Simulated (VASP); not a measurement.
## GeRh: the relaxed cell at several levels

How close do the usual functionals, with and without dispersion, come to the cell of GeRh? The levels: LDA, PBEsol, r2SCAN, r2SCAN + rVV10, AM05, rev-vdW-DF2 and optB86b-vdW. The start is a cell from a database of measured crystal structures.

Method: LDA; plane waves and PAW (Ge_d, Rh_pv), in the first sound run; inputs show where later runs differ, in VASP 6.6.1.

The experiments to compare with:

“Strong Electron-Phonon Coupling Superconductivity Induced by a Low-lying Phonon in IrGe” (2018, arxiv:1803.07238) reports for RhGe, orthorhombic MnP-type, by single crystal X-ray diffraction (crystal grown from Bi flux): lattice constant a (a, Pnma setting) 5.704 ± 0.002 Å [measurement temperature not stated; flux-grown crystal]; lattice constant b (b, Pnma setting) 3.215 ± 0.001 Å [measurement temperature not stated; flux-grown crystal]; lattice constant c (c, Pnma setting) 6.504 ± 0.002 Å [measurement temperature not stated; flux-grown crystal].

## Step 1: The structure

Before any relaxation, the start is as follows. It takes space group Pnma (No. 62, orthorhombic). Conventional cell: a = 5.700 Å, b = 3.250 Å, c = 6.480 Å, α = 90.00°, β = 90.00°, γ = 90.00°. Ge has 6 Rh at 2.49 to 2.57 Å nearest. Nearest to Rh lie 6 Ge at 2.49 to 2.57 Å. Farther neighbours are not listed.

Coordinates:

```xyz
8
Lattice="5.7000 0.0000 0.0000 0.0000 3.2500 0.0000 0.0000 0.0000 6.4800" Properties=species:S:1:pos:R:3 pbc="T T T"
Ge    4.6113    2.4375    3.6547
Ge    1.0887    0.8125    2.8253
Ge    3.9387    0.8125    0.4147
Ge    1.7613    2.4375    6.0653
Rh    5.6601    2.4375    1.3090
Rh    0.0399    0.8125    5.1710
Rh    2.8899    0.8125    4.5490
Rh    2.8101    2.4375    1.9310
```

## Step 2: Relaxation with LDA

The start need not lie at this functional's minimum. ISIF = 3 frees volume, shape and positions, and EDIFFG sets the threshold on forces and stress at which the search stops. LDA, the lowest rung, knows the local density alone.

Input file INCAR:

```
SYSTEM = GeRh
PREC = Accurate
ENCUT = 520
EDIFF = 1E-06
NELM = 100
ISMEAR = -1
SIGMA = 0.05
LREAL = .FALSE.
ALGO = Normal
GGA = CA
NBANDS = 71
LASPH = .TRUE.
LORBIT = 11
LWAVE = .FALSE.
LCHARG = .FALSE.
KPAR = 8
IBRION = 2
NSW = 60
ISIF = 3
EDIFFG = -0.01
```

Input file POSCAR:

```
GeRh
1.0
    5.7000000000      0.0000000000      0.0000000000
    0.0000000000      3.2500000000      0.0000000000
    0.0000000000      0.0000000000      6.4800000000
Ge Rh
4 4
Direct
    0.8090000000      0.7500000000      0.5640000000
    0.1910000000      0.2500000000      0.4360000000
    0.6910000000      0.2500000000      0.0640000000
    0.3090000000      0.7500000000      0.9360000000
    0.9930000000      0.7500000000      0.2020000000
    0.0070000000      0.2500000000      0.7980000000
    0.5070000000      0.2500000000      0.7020000000
    0.4930000000      0.7500000000      0.2980000000
```

Input file KPOINTS:

```
Automatic mesh
0
Gamma
4 6 3
0 0 0
```

The projector-augmented-wave data sets are Ge_d and Rh_pv (PBE family, release 64).

The run is started by

```console
> mpirun -np 8 vasp_std
```

The program printed:

```text
[banner, memory and clock lines left out]
running    8 mpi-ranks, on    1 nodes
 distrk:  each k-point on    1 cores,    8 groups
 distr:  one band on    1 cores,    1 groups

 POSCAR found type information on POSCAR GeRh
 POSCAR found :  2 types and       8 ions
|                                                                             |
|           W    W    AA    RRRRR   N    N  II  N    N   GGGG   !!!           |
|           W    W   A  A   R    R  NN   N  II  NN   N  G    G  !!!           |
|           W    W  A    A  R    R  N N  N  II  N N  N  G       !!!           |
|           W WW W  AAAAAA  RRRRR   N  N N  II  N  N N  G  GGG   !            |
|           WW  WW  A    A  R   R   N   NN  II  N   NN  G    G                |
|           W    W  A    A  R    R  N    N  II  N    N   GGGG   !!!           |
|                                                                             |
|     For optimal performance we recommend to set                             |
|       NCORE = 2 up to number-of-cores-per-socket                            |
|     NCORE specifies how many cores store one orbital (NPAR=cpu/NCORE).      |
|     This setting can greatly improve the performance of VASP for DFT.       |
|     The default, NCORE=1 might be grossly inefficient on modern             |
|     multi-core architectures or massively parallel machines. Do your        |
|     Unfortunately you need to use the default for GW and RPA                |
|     calculations (for HF NCORE is supported but not extensively tested      |
|     yet).                                                                   |
|                                                                             |

|                                                                             |
|               ----> ADVICE to this user running VASP <----                  |
|                                                                             |
|     You enforced a specific xc type in the INCAR file but a different       |
|     [... a line on the potential file left out ...]
|     I HOPE YOU KNOW WHAT YOU ARE DOING!                                     |
|                                                                             |

 LDA part: xc-table for (Slater(with rela. corr.)+CA(PZ))
 , standard interpolation
 POSCAR, INCAR and KPOINTS ok, starting setup
 FFT: planning ... GRIDC
 FFT: planning ... GRID_SOFT
 FFT: planning ... GRID
 WAVECAR not read
 entering main loop
       N       E                     dE             d eps       ncg     rms          rms(c)
DAV:   1     0.177596308373E+04    0.17760E+04   -0.55354E+04  4770   0.428E+03
DAV:   2     0.243304150702E+03   -0.15327E+04   -0.14747E+04  3408   0.119E+03
DAV:   3    -0.401849958076E+02   -0.28349E+03   -0.27136E+03  3472   0.286E+02
DAV:   4    -0.620786028229E+02   -0.21894E+02   -0.21373E+02  4016   0.847E+01
DAV:   5    -0.627396428127E+02   -0.66104E+00   -0.65999E+00  3780   0.166E+01    0.222E+01
DAV:   6    -0.610669776664E+02    0.16727E+01   -0.12285E+01  3915   0.184E+01    0.651E+00
DAV:   7    -0.604893785042E+02    0.57760E+00   -0.26037E+00  3957   0.117E+01    0.559E+00
DAV:   8    -0.603599617914E+02    0.12942E+00   -0.42177E-01  3837   0.333E+00    0.861E-01
DAV:   9    -0.603573564730E+02    0.26053E-02   -0.27295E-02  4475   0.129E+00    0.349E-01
DAV:  10    -0.603567075658E+02    0.64891E-03   -0.39456E-03  4323   0.502E-01    0.100E-01
DAV:  11    -0.603566409793E+02    0.66587E-04   -0.44139E-04  4032   0.136E-01    0.287E-02
DAV:  12    -0.603566414621E+02   -0.48277E-06   -0.51877E-05  4145   0.574E-02    0.757E-03
DAV:  13    -0.603566407462E+02    0.71588E-06   -0.52870E-06  3210   0.138E-02
   1 F= -.60356641E+02 E0= -.60330167E+02  d E =-.603566E+02
 curvature:   0.00 expect dE= 0.000E+00 dE for cont linesearch  0.000E+00
 trial: gam= 0.00000 g(F)=  0.690E-02 g(S)=  0.395E+00 ort = 0.000E+00 (trialstep = 0.100E+01)
 search vector abs. value=  0.402E+00
 bond charge predicted
       N       E                     dE             d eps       ncg     rms          rms(c)
DAV:   1    -0.749607666568E+02   -0.14604E+02   -0.21124E+02  4225   0.112E+02    0.355E+01
DAV:   2    -0.627837194124E+02    0.12177E+02   -0.55119E+01  3549   0.479E+01    0.116E+01
DAV:   3    -0.607943269294E+02    0.19894E+01   -0.47857E+00  4352   0.193E+01    0.536E+00
DAV:   4    -0.602805819406E+02    0.51374E+00   -0.11340E+00  4217   0.689E+00    0.280E+00
DAV:   5    -0.602087967688E+02    0.71785E-01   -0.12479E-01  3936   0.235E+00    0.103E+00
DAV:   6    -0.602040056125E+02    0.47912E-02   -0.14070E-02  3854   0.692E-01    0.218E-01
DAV:   7    -0.602037624954E+02    0.24312E-03   -0.11074E-03  4185   0.250E-01    0.475E-02
DAV:   8    -0.602037214233E+02    0.41072E-04   -0.13351E-04  4411   0.113E-01    0.182E-02
DAV:   9    -0.602037195374E+02    0.18859E-05   -0.22521E-05  3958   0.324E-02    0.697E-03
DAV:  10    -0.602037188964E+02    0.64100E-06   -0.22723E-06  2822   0.101E-02
   2 F= -.60203719E+02 E0= -.60179543E+02  d E =0.152922E+00
[... from here on, the cycles between the ionic steps are left out ...]
   3 F= -.60434946E+02 E0= -.60408976E+02  d E =-.783051E-01
   4 F= -.60434965E+02 E0= -.60409010E+02  d E =-.783243E-01
   5 F= -.60441203E+02 E0= -.60415716E+02  d E =-.623754E-02
   6 F= -.60442560E+02 E0= -.60417552E+02  d E =-.759509E-02
   7 F= -.60446677E+02 E0= -.60422542E+02  d E =-.411699E-02
   8 F= -.60454691E+02 E0= -.60434263E+02  d E =-.121310E-01
   9 F= -.60456477E+02 E0= -.60436491E+02  d E =-.178610E-02
  10 F= -.60460533E+02 E0= -.60441574E+02  d E =-.584166E-02
  11 F= -.60462308E+02 E0= -.60444375E+02  d E =-.761722E-02
  12 F= -.60462692E+02 E0= -.60444540E+02  d E =-.800099E-02
  13 F= -.60464678E+02 E0= -.60446655E+02  d E =-.198607E-02
  14 F= -.60468816E+02 E0= -.60451169E+02  d E =-.612420E-02
  15 F= -.60468496E+02 E0= -.60451630E+02  d E =-.580347E-02
  16 F= -.60470107E+02 E0= -.60452824E+02  d E =-.741510E-02
  17 F= -.60470815E+02 E0= -.60453604E+02  d E =-.708181E-03
  18 F= -.60471218E+02 E0= -.60454118E+02  d E =-.111071E-02
  19 F= -.60471795E+02 E0= -.60454721E+02  d E =-.577030E-03
  20 F= -.60471861E+02 E0= -.60454800E+02  d E =-.643415E-03
  21 F= -.60471862E+02 E0= -.60454803E+02  d E =-.644516E-03
  22 F= -.60471862E+02 E0= -.60454802E+02  d E =-.644576E-03
  23 F= -.60471982E+02 E0= -.60454929E+02  d E =-.119690E-03
  24 F= -.60472114E+02 E0= -.60455081E+02  d E =-.252007E-03
  25 F= -.60472122E+02 E0= -.60455094E+02  d E =-.259279E-03
 curvature:  -1.34 expect dE=-0.779E-04 dE for cont linesearch -0.467E-07
 trial: gam= 0.22307 g(F)=  0.339E-04 g(S)=  0.241E-04 ort =-0.339E-05 (trialstep = 0.846E+00)
 search vector abs. value=  0.730E-04
 bond charge predicted
       N       E                     dE             d eps       ncg     rms          rms(c)
DAV:   1    -0.604722326910E+02   -0.11099E-03   -0.12527E-02  4197   0.750E-01    0.784E-02
DAV:   2    -0.604721898977E+02    0.42793E-04   -0.90478E-04  3930   0.222E-01    0.392E-02
DAV:   3    -0.604721666302E+02    0.23268E-04   -0.74567E-05  4220   0.684E-02    0.200E-02
DAV:   4    -0.604721571574E+02    0.94728E-05   -0.24460E-05  4415   0.373E-02    0.439E-03
DAV:   5    -0.604721572762E+02   -0.11878E-06   -0.47609E-06  3012   0.192E-02
  26 F= -.60472157E+02 E0= -.60455119E+02  d E =-.355171E-04
 trial-energy change:   -0.000036  1 .order   -0.000029   -0.000048   -0.000010
 step:   0.9481(harm=  1.0617)  dis= 0.00059  next Energy=   -60.472158 (dE=-0.361E-04)
 reached required accuracy - stopping structural energy minimisation
```

It took 4.2 min on 8 MPI ranks of AMD EPYC 9R45, shared host; peak memory 2.5 GiB; 32 min of CPU time.

Lines that name or quote the potential files are left out of all logs, and their timing lines are given in words.

Parts of OUTCAR (step 2):

```text
ion  position               nearest neighbor table
   1  0.809  0.750  0.564-   6 2.49   6 2.49   8 2.49   7 2.53   7 2.53   5 2.57   2 2.84   2 2.84

  LATTYP: Found a simple orthorhombic cell.
 ALAT       =     3.2500000000
 B/A-ratio  =     1.7538461538
 C/A-ratio  =     1.9938461538

 Subroutine GETGRP returns: Found  8 space group operations
 (whereof  2 operations were pure point group operations)

The static configuration has the point symmetry S_2 .
 The point group associated with its full space group is D_2h.

 Found     24 irreducible k-points:

   k-points           NKPTS =     24   k-points in BZ     NKDIM =     24   number of bands    NBANDS=     71

   dimension x,y,z NGX =    42 NGY =   24 NGZ =   48
   dimension x,y,z NGXF=    84 NGYF=   48 NGZF=   96

   ENCUT  =  520.0 eV  38.22 Ry    6.18 a.u.  10.60  6.04 12.05*2*pi/ulx,y,z

   NELECT =     116.0000    total number of electrons

 k-points in reciprocal lattice and weights: Automatic mesh
   0.00000000  0.00000000  0.00000000       0.014
   0.25000000  0.00000000  0.00000000       0.028
   0.50000000  0.00000000  0.00000000       0.014
   0.00000000  0.16666667  0.00000000       0.028
   0.25000000  0.16666667  0.00000000       0.056
   0.50000000  0.16666667  0.00000000       0.028
   0.00000000  0.33333333  0.00000000       0.028
   0.25000000  0.33333333  0.00000000       0.056
   0.50000000  0.33333333  0.00000000       0.028
[...]
0.25000000  0.50000000  0.33333333       0.056
   0.50000000  0.50000000  0.33333333       0.028

 average (electrostatic) potential at core
       1 -68.7754       2 -68.7754       3 -68.7754       4 -68.7754       5 -72.3233
       6 -72.3233       7 -72.3233       8 -72.3233

 E-fermi :   9.4187

 k-point     1 :       0.0000    0.0000    0.0000
  band No.  band energies     occupation
    ...
     54       8.0350      2.00000
     55       8.2079      2.00000
     56       8.3721      2.00000
     57       8.4913      2.00000
     58       9.2903      1.85747
     59      10.1485      0.00000
     60      10.2870      0.00000
     61      12.0419      0.00000
     62      12.2651      0.00000
     63      14.3717      0.00000
    ...

 k-point     2 :       0.2500    0.0000    0.0000
  band No.  band energies     occupation
    ...
     54       8.0519      2.00000
     55       8.1831      2.00000
     56       8.2622      2.00000
     57       8.4994      2.00000
     58       8.9493      1.99983
     59      10.3956      0.00000
     60      11.2446      0.00000
     61      12.5458      0.00000
     62      13.2233      0.00000
     63      13.2430      0.00000
    ...

 k-point     3 :       0.5000    0.0000    0.0000
  band No.  band energies     occupation
    ...
     54       7.5377      2.00000
     55       8.3914      2.00000
     56       8.3914      2.00000
     57       8.4470      2.00000
     58       8.4470      2.00000
     59      11.4060      0.00000
     60      11.4060      0.00000
     61      13.0170      0.00000
     62      13.0170      0.00000
     63      13.6561      0.00000
    ...

  Total        0.0733286      0.0264636      0.0451719      0.0000000      0.0000000      0.0000000
  in kB        1.0010880      0.3612837      0.6166905      0.0000000      0.0000000      0.0000000
  external PRESSURE =       0.6596874 kB  Pullay stress =       0.0000000 kB

  energy-cutoff  :      520.00
  volume of cell :      117.36
      direct lattice vectors                 reciprocal lattice vectors
     5.561618330  0.000000000  0.000000000     0.179803780 -0.000000000  0.000000000
     0.000000000  3.369664028  0.000000000    -0.000000000  0.296765491  0.000000000
     0.000000000  0.000000000  6.262159749     0.000000000  0.000000000  0.159689315

 POSITION                                       TOTAL-FORCE (eV/Angst)
 -----------------------------------------------------------------------------------
      4.50094      2.52725      3.57846         0.003974      0.000000     -0.004055
      1.06068      0.84242      2.68370        -0.003974     -0.000000      0.004055
      3.84149      0.84242      0.44738        -0.003974     -0.000000     -0.004055
      1.72013      2.52725      5.81478         0.003974      0.000000      0.004055
      5.52304      2.52725      1.26125         0.002889      0.000000     -0.001613
      0.03858      0.84242      5.00091        -0.002889     -0.000000      0.001613
      2.81939      0.84242      4.39233        -0.002889     -0.000000     -0.001613
      2.74223      2.52725      1.86983         0.002889      0.000000      0.001613
 -----------------------------------------------------------------------------------
    total drift:                                0.000000      0.000000     -0.000000

  FREE ENERGIE OF THE ION-ELECTRON SYSTEM (eV)
  ---------------------------------------------------
  free  energy   TOTEN  =       -60.4721572762 eV

  energy  without entropy=      -60.4380813671  energy(sigma->0) =      -60.45511932

 reached required accuracy - stopping structural energy minimisation

 total charge
# of ion       s       p       d       tot
------------------------------------------
    1        1.121   1.227  10.122  12.470
    2        1.121   1.227  10.122  12.470
    3        1.121   1.227  10.122  12.470
    4        1.121   1.227  10.122  12.470
    5        0.355   6.299   7.334  13.988
    6        0.355   6.299   7.334  13.988
    7        0.355   6.299   7.334  13.988
    8        0.355   6.299   7.334  13.988
--------------------------------------------------
tot          5.902  30.102  69.826 105.831

[... 3 further parts left out ...]
```

CONTCAR:

```
GeRh
   1.00000000000000
     5.5616183296516422    0.0000000000000000    0.0000000000000000
     0.0000000000000000    3.3696640279531507    0.0000000000000000
     0.0000000000000000    0.0000000000000000    6.2621597492127306
  Ge              Rh
     4     4
Direct
     0.8092858570076571    0.7500000000000000    0.5714414255474594
     0.1907141429923431    0.2500000000000000    0.4285585744525409
     0.6907141429923429    0.2500000000000000    0.0714414255474590
     0.3092858570076569    0.7500000000000000    0.9285585744525406
     0.9930626438412992    0.7500000000000000    0.2014078210723083
     0.0069373561587008    0.2500000000000000    0.7985921789276915
     0.5069373561587008    0.2500000000000000    0.7014078210723085
     0.4930626438412993    0.7500000000000000    0.2985921789276916
```

The k-mesh is coarse for a metal. The PAW data sets were made with PBE, though LDA sets exist; this is a small mismatch. The run keeps the 8 symmetry operations of its start, so it cannot find a distortion of lower symmetry.

The steps of the relaxation (22 of 26):

| step | energy less that of the first step (eV) | largest force (eV/Å) | pressure (GPa) | volume (Å³) |
| --- | --- | --- | --- | --- |
| 1 | 0.0000 | 0.1350 | -6.03 | 120.04 |
| 2 | 0.1529 | 0.1961 | 13.08 | 110.48 |
| 3 | -0.0783 | 0.0981 | 0.17 | 116.39 |
| 5 | -0.0846 | 0.0494 | 0.16 | 116.47 |
| 6 | -0.0859 | 0.1270 | 0.12 | 116.58 |
| 7 | -0.0900 | 0.1312 | -0.19 | 116.83 |
| 8 | -0.0980 | 0.1666 | -1.01 | 117.59 |
| 9 | -0.0998 | 0.1632 | -0.85 | 117.53 |
| 11 | -0.1057 | 0.1755 | 0.67 | 117.02 |
| 12 | -0.1061 | 0.1582 | 0.31 | 117.12 |
| 13 | -0.1080 | 0.1422 | 0.29 | 117.18 |
| 14 | -0.1122 | 0.0970 | 0.09 | 117.36 |
| 15 | -0.1119 | 0.0666 | -0.42 | 117.71 |
| 16 | -0.1135 | 0.0619 | -0.20 | 117.52 |
| 18 | -0.1146 | 0.0409 | 0.34 | 117.17 |
| 19 | -0.1152 | 0.0243 | 0.15 | 117.33 |
| 20 | -0.1152 | 0.0214 | -0.01 | 117.39 |
| 21 | -0.1152 | 0.0216 | -0.07 | 117.40 |
| 22 | -0.1152 | 0.0214 | -0.03 | 117.40 |
| 24 | -0.1155 | 0.0132 | -0.04 | 117.38 |
| 25 | -0.1155 | 0.0117 | -0.01 | 117.38 |
| 26 | -0.1155 | 0.0057 | 0.07 | 117.36 |

| conventional cell, symmetrised | before | after | change |
| --- | --- | --- | --- |
| a (Å) | 5.700 | 5.562 | -2.4 % |
| b (Å) | 3.250 | 3.370 | +3.7 % |
| c (Å) | 6.480 | 6.262 | -3.4 % |
| volume (Å³/atom) | 15.01 | 14.67 | -2.2 % |

The atoms that moved most (Å, as changes of fractional coordinates times the final cell):

| atom | dx | dy | dz | length |
| --- | --- | --- | --- | --- |
| Ge4 | 0.002 | 0.000 | -0.047 | 0.047 |
| Ge1 | 0.002 | 0.000 | 0.047 | 0.047 |
| Ge3 | -0.002 | 0.000 | 0.047 | 0.047 |
| Ge2 | -0.002 | 0.000 | -0.047 | 0.047 |

Final coordinates:

```xyz
8
Lattice="5.5616 0.0000 0.0000 0.0000 3.3697 0.0000 0.0000 0.0000 6.2622" Properties=species:S:1:pos:R:3 pbc="T T T"
Ge    4.5009    2.5272    3.5785
Ge    1.0607    0.8424    2.6837
Ge    3.8415    0.8424    0.4474
Ge    1.7201    2.5272    5.8148
Rh    5.5230    2.5272    1.2612
Rh    0.0386    0.8424    5.0009
Rh    2.8194    0.8424    4.3923
Rh    2.7422    2.5272    1.8698
```

This step gave:

```yaml
electrons: 116
bands: 71
irreducible_k_points: 24
symmetry_operations: 8
free_energy_toten: -60.4722 eV
energy_at_zero_smearing: -60.4551 eV
fermi_energy: 9.419 eV
pressure: 0.06597 GPa
metallic: yes
scf_cycles_over_all_ionic_steps: 181
```

It ends with a largest force of 0.006 eV/Å and a pressure of 0.07 GPa. The volume lies -2.2 % from that of the database's start, which holds the thermal and zero-point expansion of its experiment. The conventional cell has a = 5.562, b = 3.370 and c = 6.262 Å.

[end of part 1 of 4]

[Lines on the potential files, build, host, timing and source positions are cut from VASP's logs without a mark.]

[Logs are printed without paths, hosts, clocks, repeated set-up lines and the standing remarks that a program may print on its own settings, such as how far it seeks lower states.]

[Hosts, paths, dates, database ids (printed as entryN), source tags and the programs' standing remarks are cut or masked in the printed files.]

[A measured line is paired with the nearest computed mode of its activity, which favours agreement.]

[In band tables of VASP the shares of atoms and orbitals are scaled to a sum of 1 inside the atoms' spheres.]
